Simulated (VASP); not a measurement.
# YSe (Fm-3m) in VASP: electric field gradients with PBEsol

Aim: the electric field gradients of YSe with PBEsol.

All numbers are computed with VASP 6.6.1; they aren't measurements. Logs are shortened: lines on timing, memory, paths and dates and some standing lists are left out, and cuts for length are marked.

## Step 1: The cell of the first run

Symmetry: Fm-3m, No. 225, cubic system. Conventional cell: a = 5.703 Å, b = 5.703 Å, c = 5.703 Å, α = 90.00°, β = 90.00°, γ = 90.00°. Within 3.8 Å of Y (site symmetry m-3m) lie 6 Se at 2.85 Å. Se (site symmetry m-3m) has 6 Y at 2.85 Å within 3.8 Å.

## Step 2: Electric field gradients, PBEsol

The input, INCAR:

```
PREC = Accurate
ENCUT = 520
EDIFF = 1E-8
ISMEAR = -1
SIGMA = 0.03
LREAL = False
LASPH = True
NELM = 100
ALGO = Normal
ISIF = 2
LWAVE = False
LCHARG = False
GGA = PS
LEFG = True
NBANDS = 16
```

The input, KPOINTS:

```
regular mesh
0
Gamma
  7 7 7
```

The input, POSCAR:

```
YSe
1.0
    0.0000000000      2.8515000000      2.8515000000
    2.8515000000      0.0000000000      2.8515000000
    2.8515000000      2.8515000000      0.0000000000
Y Se
1 1
Direct
    0.5000000000      0.5000000000      0.5000000000
    0.0000000000      0.0000000000      0.0000000000
```

Potentials or basis: VASP PAW PBE potentials, release 64 (Y_sv, Se).

Command:

```sh
$ cat potpaw_PBE.64/Y_sv/POTCAR potpaw_PBE.64/Se/POTCAR > POTCAR
$ mpirun -np 1 vasp_std > vasp.out
```

OUTCAR:

```text
PREC = Accurate
   ENCUT = 520
   EDIFF = 1E-8
   ISMEAR = -1
   LREAL = False
   LASPH = True
   NELM = 100
   ISIF = 2
   GGA = PS

 ion  position               nearest neighbor table
   1  0.500  0.500  0.500-   2 2.85   2 2.85   2 2.85   2 2.85   2 2.85   2 2.85
   2  0.000  0.000  0.000-   1 2.85   1 2.85   1 2.85   1 2.85   1 2.85   1 2.85

  LATTYP: Found a face centered cubic cell.
 ALAT       =     5.7030000000

  Lattice vectors:

 A1 = (   0.0000000000,   2.8515000000,   2.8515000000)
 A2 = (   2.8515000000,   0.0000000000,   2.8515000000)
 A3 = (   2.8515000000,   2.8515000000,   0.0000000000)

Analysis of symmetry for initial positions (statically):
=====================================================================
 Subroutine PRICEL returns:
 Original cell was already a primitive cell.

 Routine SETGRP: Setting up the symmetry group for a
 face centered cubic supercell.

 Subroutine GETGRP returns: Found 48 space group operations
 (whereof 48 operations were pure point group operations)
 out of a pool of 48 trial point group operations.

The static configuration has the point symmetry O_h .

Analysis of symmetry for dynamics (positions and initial velocities):
=====================================================================
 Subroutine PRICEL returns:
 Original cell was already a primitive cell.

 Routine SETGRP: Setting up the symmetry group for a
 face centered cubic supercell.

 Subroutine GETGRP returns: Found 48 space group operations
 (whereof 48 operations were pure point group operations)
 out of a pool of 48 trial point group operations.

The dynamic configuration has the point symmetry O_h .

 Subroutine INISYM returns: Found 48 space group operations
 (whereof 48 operations are pure point group operations),
 and found     1 'primitive' translations

----------------------------------------------------------------------------------------

                                     Primitive cell

  volume of cell :      46.3714

  direct lattice vectors                    reciprocal lattice vectors
     0.000000000  2.851500000  2.851500000    -0.175346309  0.175346309  0.175346309
     2.851500000  0.000000000  2.851500000     0.175346309 -0.175346309  0.175346309
     2.851500000  2.851500000  0.000000000     0.175346309  0.175346309 -0.175346309

  length of vectors
     4.032629973  4.032629973  4.032629973     0.303708716  0.303708716  0.303708716

  position of ions in fractional coordinates (direct lattice)
     0.500000000  0.500000000  0.500000000
     0.000000000  0.000000000  0.000000000

  ion indices of the primitive-cell ions
   primitive index   ion index
                 1           1
                 2           2

----------------------------------------------------------------------------------------

 KPOINTS: regular mesh

Automatic generation of k-mesh.
 Grid dimensions read from file:
 generate k-points for:    7    7    7

 Generating k-lattice:

  Cartesian coordinates                     Fractional coordinates (reciprocal lattice)
    -0.025049473  0.025049473  0.025049473     0.142857143  0.000000000  0.000000000
     0.025049473 -0.025049473  0.025049473     0.000000000  0.142857143  0.000000000
     0.025049473  0.025049473 -0.025049473     0.000000000  0.000000000  0.142857143

  Length of vectors
     0.043386959  0.043386959  0.043386959

  Shift w.r.t. Gamma in fractional coordinates (k-lattice)
     0.000000000  0.000000000  0.000000000

 Subroutine IBZKPT returns following result:
 ===========================================

 Found     20 irreducible k-points:

 Following reciprocal coordinates:
            Coordinates               Weight
  0.000000  0.000000  0.000000      1.000000
  0.142857  0.000000  0.000000      8.000000
  0.285714  0.000000  0.000000      8.000000
  0.428571  0.000000  0.000000      8.000000
  0.142857  0.142857  0.000000      6.000000
  0.285714  0.142857  0.000000     24.000000
[... 12 lines left out ...]
 -0.428571  0.428571  0.142857     24.000000
 -0.285714  0.428571  0.142857     24.000000
   k-points           NKPTS =     20   k-points in BZ     NKDIM =     20   number of bands    NBANDS=     16
   number of dos      NEDOS =    301   number of ions     NIONS =      2
   total plane-waves  NPLWV =  27000
   dimension x,y,z NGX =    30 NGY =   30 NGZ =   30
   dimension x,y,z NGXF=    60 NGYF=   60 NGZF=   60
   ions per type =               1   1
   NGX,Y,Z   is equivalent  to a cutoff of  12.37, 12.37, 12.37 a.u.
   NGXF,Y,Z  is equivalent  to a cutoff of  24.74, 24.74, 24.74 a.u.
 SYSTEM =  unknown system
   PREC   = accura    normal or accurate (medium, high low for compatibility)
   ISTART =      0    job   : 0-new  1-cont  2-samecut
   ICHARG =      2    charge: 1-file 2-atom 10-const
   ISPIN  =      1    spin polarized calculation?
   LNONCOLLINEAR =      F non collinear calculations
   LSORBIT =      F    spin-orbit coupling
   LASPH  =      T    aspherical Exc in radial PAW
   ENCUT  =  520.0 eV  38.22 Ry    6.18 a.u.   7.50  7.50  7.50*2*pi/ulx,y,z
   NELM   =    100;   NELMIN=  2; NELMDL= -5     # of ELM steps
   EDIFF  = 0.1E-07   stopping-criterion for ELM
   LREAL  =      F    real-space projection
   EDIFFG = 0.1E-06   stopping-criterion for IOM
   NSW    =      0    number of steps for IOM
   IBRION =     -1    ionic relax: 0-MD 1-quasi-New 2-CG
   NFREE  =      0    steps in history (QN), initial steepest desc. (CG)
   ISIF   =      2    stress and relaxation
   ISYM   =      2    0-nonsym 1-usesym 2-fastsym
   POTIM  = 0.5000    time-step for ionic-motion
   TEBEG  =    0.0;   TEEND  =   0.0 temperature during run
   PSTRESS=    0.0 pullay stress
   NELECT =      17.0000    total number of electrons
   NUPDOWN=      -1.0000    fix difference up-down
   EMIN   =  10.00;   EMAX   =-10.00  energy-range for DOS
   EFERMI =   0.00;   METHOD = LEGACY
   ISMEAR =    -1;   SIGMA  =   0.03  broadening in eV -4-tet -1-fermi 0-gaus
   EFERMI_NEDOS =   21; number of points for ismear=-14 and -15
   IALGO  =     38    algorithm
   IMIX   =      4    mixing-type and parameters
     AMIX     =   0.40;   BMIX     =  1.00
     AMIX_MAG =   1.60;   BMIX_MAG =  1.00
  volume/ion in A,a.u.               =      23.19       156.46
  Fermi-wavevector in a.u.,A,eV,Ry     =   1.171677  2.214148 18.678433  1.372826
  Thomas-Fermi vector in A             =   2.308117
   LORBIT       =      0    0 simple, 1 ext, 2 COOP (PROOUT), +10 PAW based schemes
   GGA     = PS    functional components
   LHFCALC =     F    Hartree Fock is set to
   AEXX    =    0.0000 exact exchange contribution
   IVDW    =     0    specifies the selected vdW correction
   LEPSILON=     F    determine dielectric tensor
   LRPA    =     F    only Hartree local field effects (RPA)
 non-spin polarized calculation
  energy-cutoff  :      520.00
  volume of cell :       46.37
 maximum number of plane-waves:      1267
 NGX is ok and might be reduce to    30
   NGX = 15   NGY = 15   NGZ = 15

 number of electron      17.0000002 magnetization

 Free energy of the ion-electron system (eV)
  ---------------------------------------------------
  ext. energy  EPLUGINS =         0.00000000
  ---------------------------------------------------
  free energy    TOTEN  =       -14.38123351 eV

  energy without entropy =      -14.37712030  energy(sigma->0) =      -14.37917690

 E-fermi :   6.1093     XC(G=0): -10.4304

 val. band max:        5.9474181103   @ k =   0.1429   0.0000   0.0000
 cond. band min:       6.1332412393   @ k =   0.1429   0.0000   0.0000
 fundamental gap:      0.1858231290
 Fermi energy:         6.1093001161

 k-point     1 :       0.0000    0.0000    0.0000
  band No.  band energies     occupation
      1     -37.4887      2.00000
      2     -17.4804      2.00000
      3     -17.4804      2.00000
      4     -17.4804      2.00000
      5      -9.2071      2.00000
      6       3.0211      2.00000
[... 8 lines left out ...]
     15      12.1452      0.00000
     16      18.2059      0.00000
[... 343 lines left out ...]
 k-point    20 :      -0.2857    0.4286    0.1429
  band No.  band energies     occupation
      1     -37.4654      2.00000
      2     -17.6487      2.00000
      3     -17.6433      2.00000
      4     -17.5601      2.00000
      5      -8.3464      2.00000
      6       0.5002      2.00000
[... 8 lines left out ...]
     15      13.3429      0.00000
     16      13.5895      0.00000

------------------------ aborting loop because EDIFF is reached ----------------------------------------

  FORCE on cell =-STRESS in cart. coord.  units (eV):
  Direction    XX          YY          ZZ          XY          YZ          ZX
  --------------------------------------------------------------------------------------
  -------------------------------------------------------------------------------------
  Total       -0.1359638     -0.1359638     -0.1359638      0.0000000     -0.0000000      0.0000000
  in kB       -4.6976827     -4.6976827     -4.6976827      0.0000000     -0.0000000      0.0000000
  external PRESSURE =      -4.6976827 kB  Pullay stress =       0.0000000 kB

 VOLUME and BASIS-vectors are now :
 -----------------------------------------------------------------------------
  energy-cutoff  :      520.00
  volume of cell :       46.37
      direct lattice vectors                 reciprocal lattice vectors
     0.000000000  2.851500000  2.851500000    -0.175346309  0.175346309  0.175346309
     2.851500000  0.000000000  2.851500000     0.175346309 -0.175346309  0.175346309
     2.851500000  2.851500000  0.000000000     0.175346309  0.175346309 -0.175346309

 POSITION                                       TOTAL-FORCE (eV/Angst)
 -----------------------------------------------------------------------------------
      2.85150      2.85150      2.85150        -0.000000     -0.000000     -0.000000
      0.00000      0.00000      0.00000         0.000000      0.000000      0.000000
 -----------------------------------------------------------------------------------
    total drift:                                0.000000     -0.000000      0.000000

  FREE ENERGIE OF THE ION-ELECTRON SYSTEM (eV)
  ---------------------------------------------------
  free  energy   TOTEN  =       -14.3812335055 eV

  energy  without entropy=      -14.3771203036  energy(sigma->0) =      -14.37917690

 Electric field gradients (V/A^2)
---------------------------------------------------------------------
 ion       V_xx      V_yy      V_zz      V_xy      V_xz      V_yz
---------------------------------------------------------------------
   1      -0.000     0.000    -0.000     0.000     0.000     0.000
   2       0.000     0.000    -0.000     0.000     0.000     0.000
---------------------------------------------------------------------

 Electric field gradients after diagonalization (V/A^2)
 (convention: |V_zz| > |V_xx| > |V_yy|)
----------------------------------------------------------------------
 ion       V_xx      V_yy      V_zz     asymmetry (V_yy - V_xx)/ V_zz
----------------------------------------------------------------------
   1      -0.000    -0.000     0.000       0.000
   2      -0.000    -0.000     0.000       0.000
----------------------------------------------------------------------

           NMR quadrupolar parameters

 Cq : quadrupolar parameter    Cq=e*Q*V_zz/h
 eta: asymmetry parameters     (V_yy - V_xx)/ V_zz
 Q  : nuclear electric quadrupole moment in mb (millibarn)
----------------------------------------------------------------------
 ion       Cq(MHz)       eta       Q (mb)
----------------------------------------------------------------------
   1       0.000       0.000       1.000
   2       0.000       0.000       1.000
----------------------------------------------------------------------
```

It took 38 s on 1 thread of AMD EPYC, shared host; peak memory 0.15 GiB.

Results:

```yaml
Free_energy: -14.3812 eV
Pressure: -0.5 GPa
Band_gap_on_the_k_mesh: zero (an odd number of electrons rules out a gap without spin polarisation)
Largest_electric_field_gradient_by_atom: zero within the noise of the run
```

Caveat: the PAW data sets were made with another functional, which shifts forces and pressure a little.
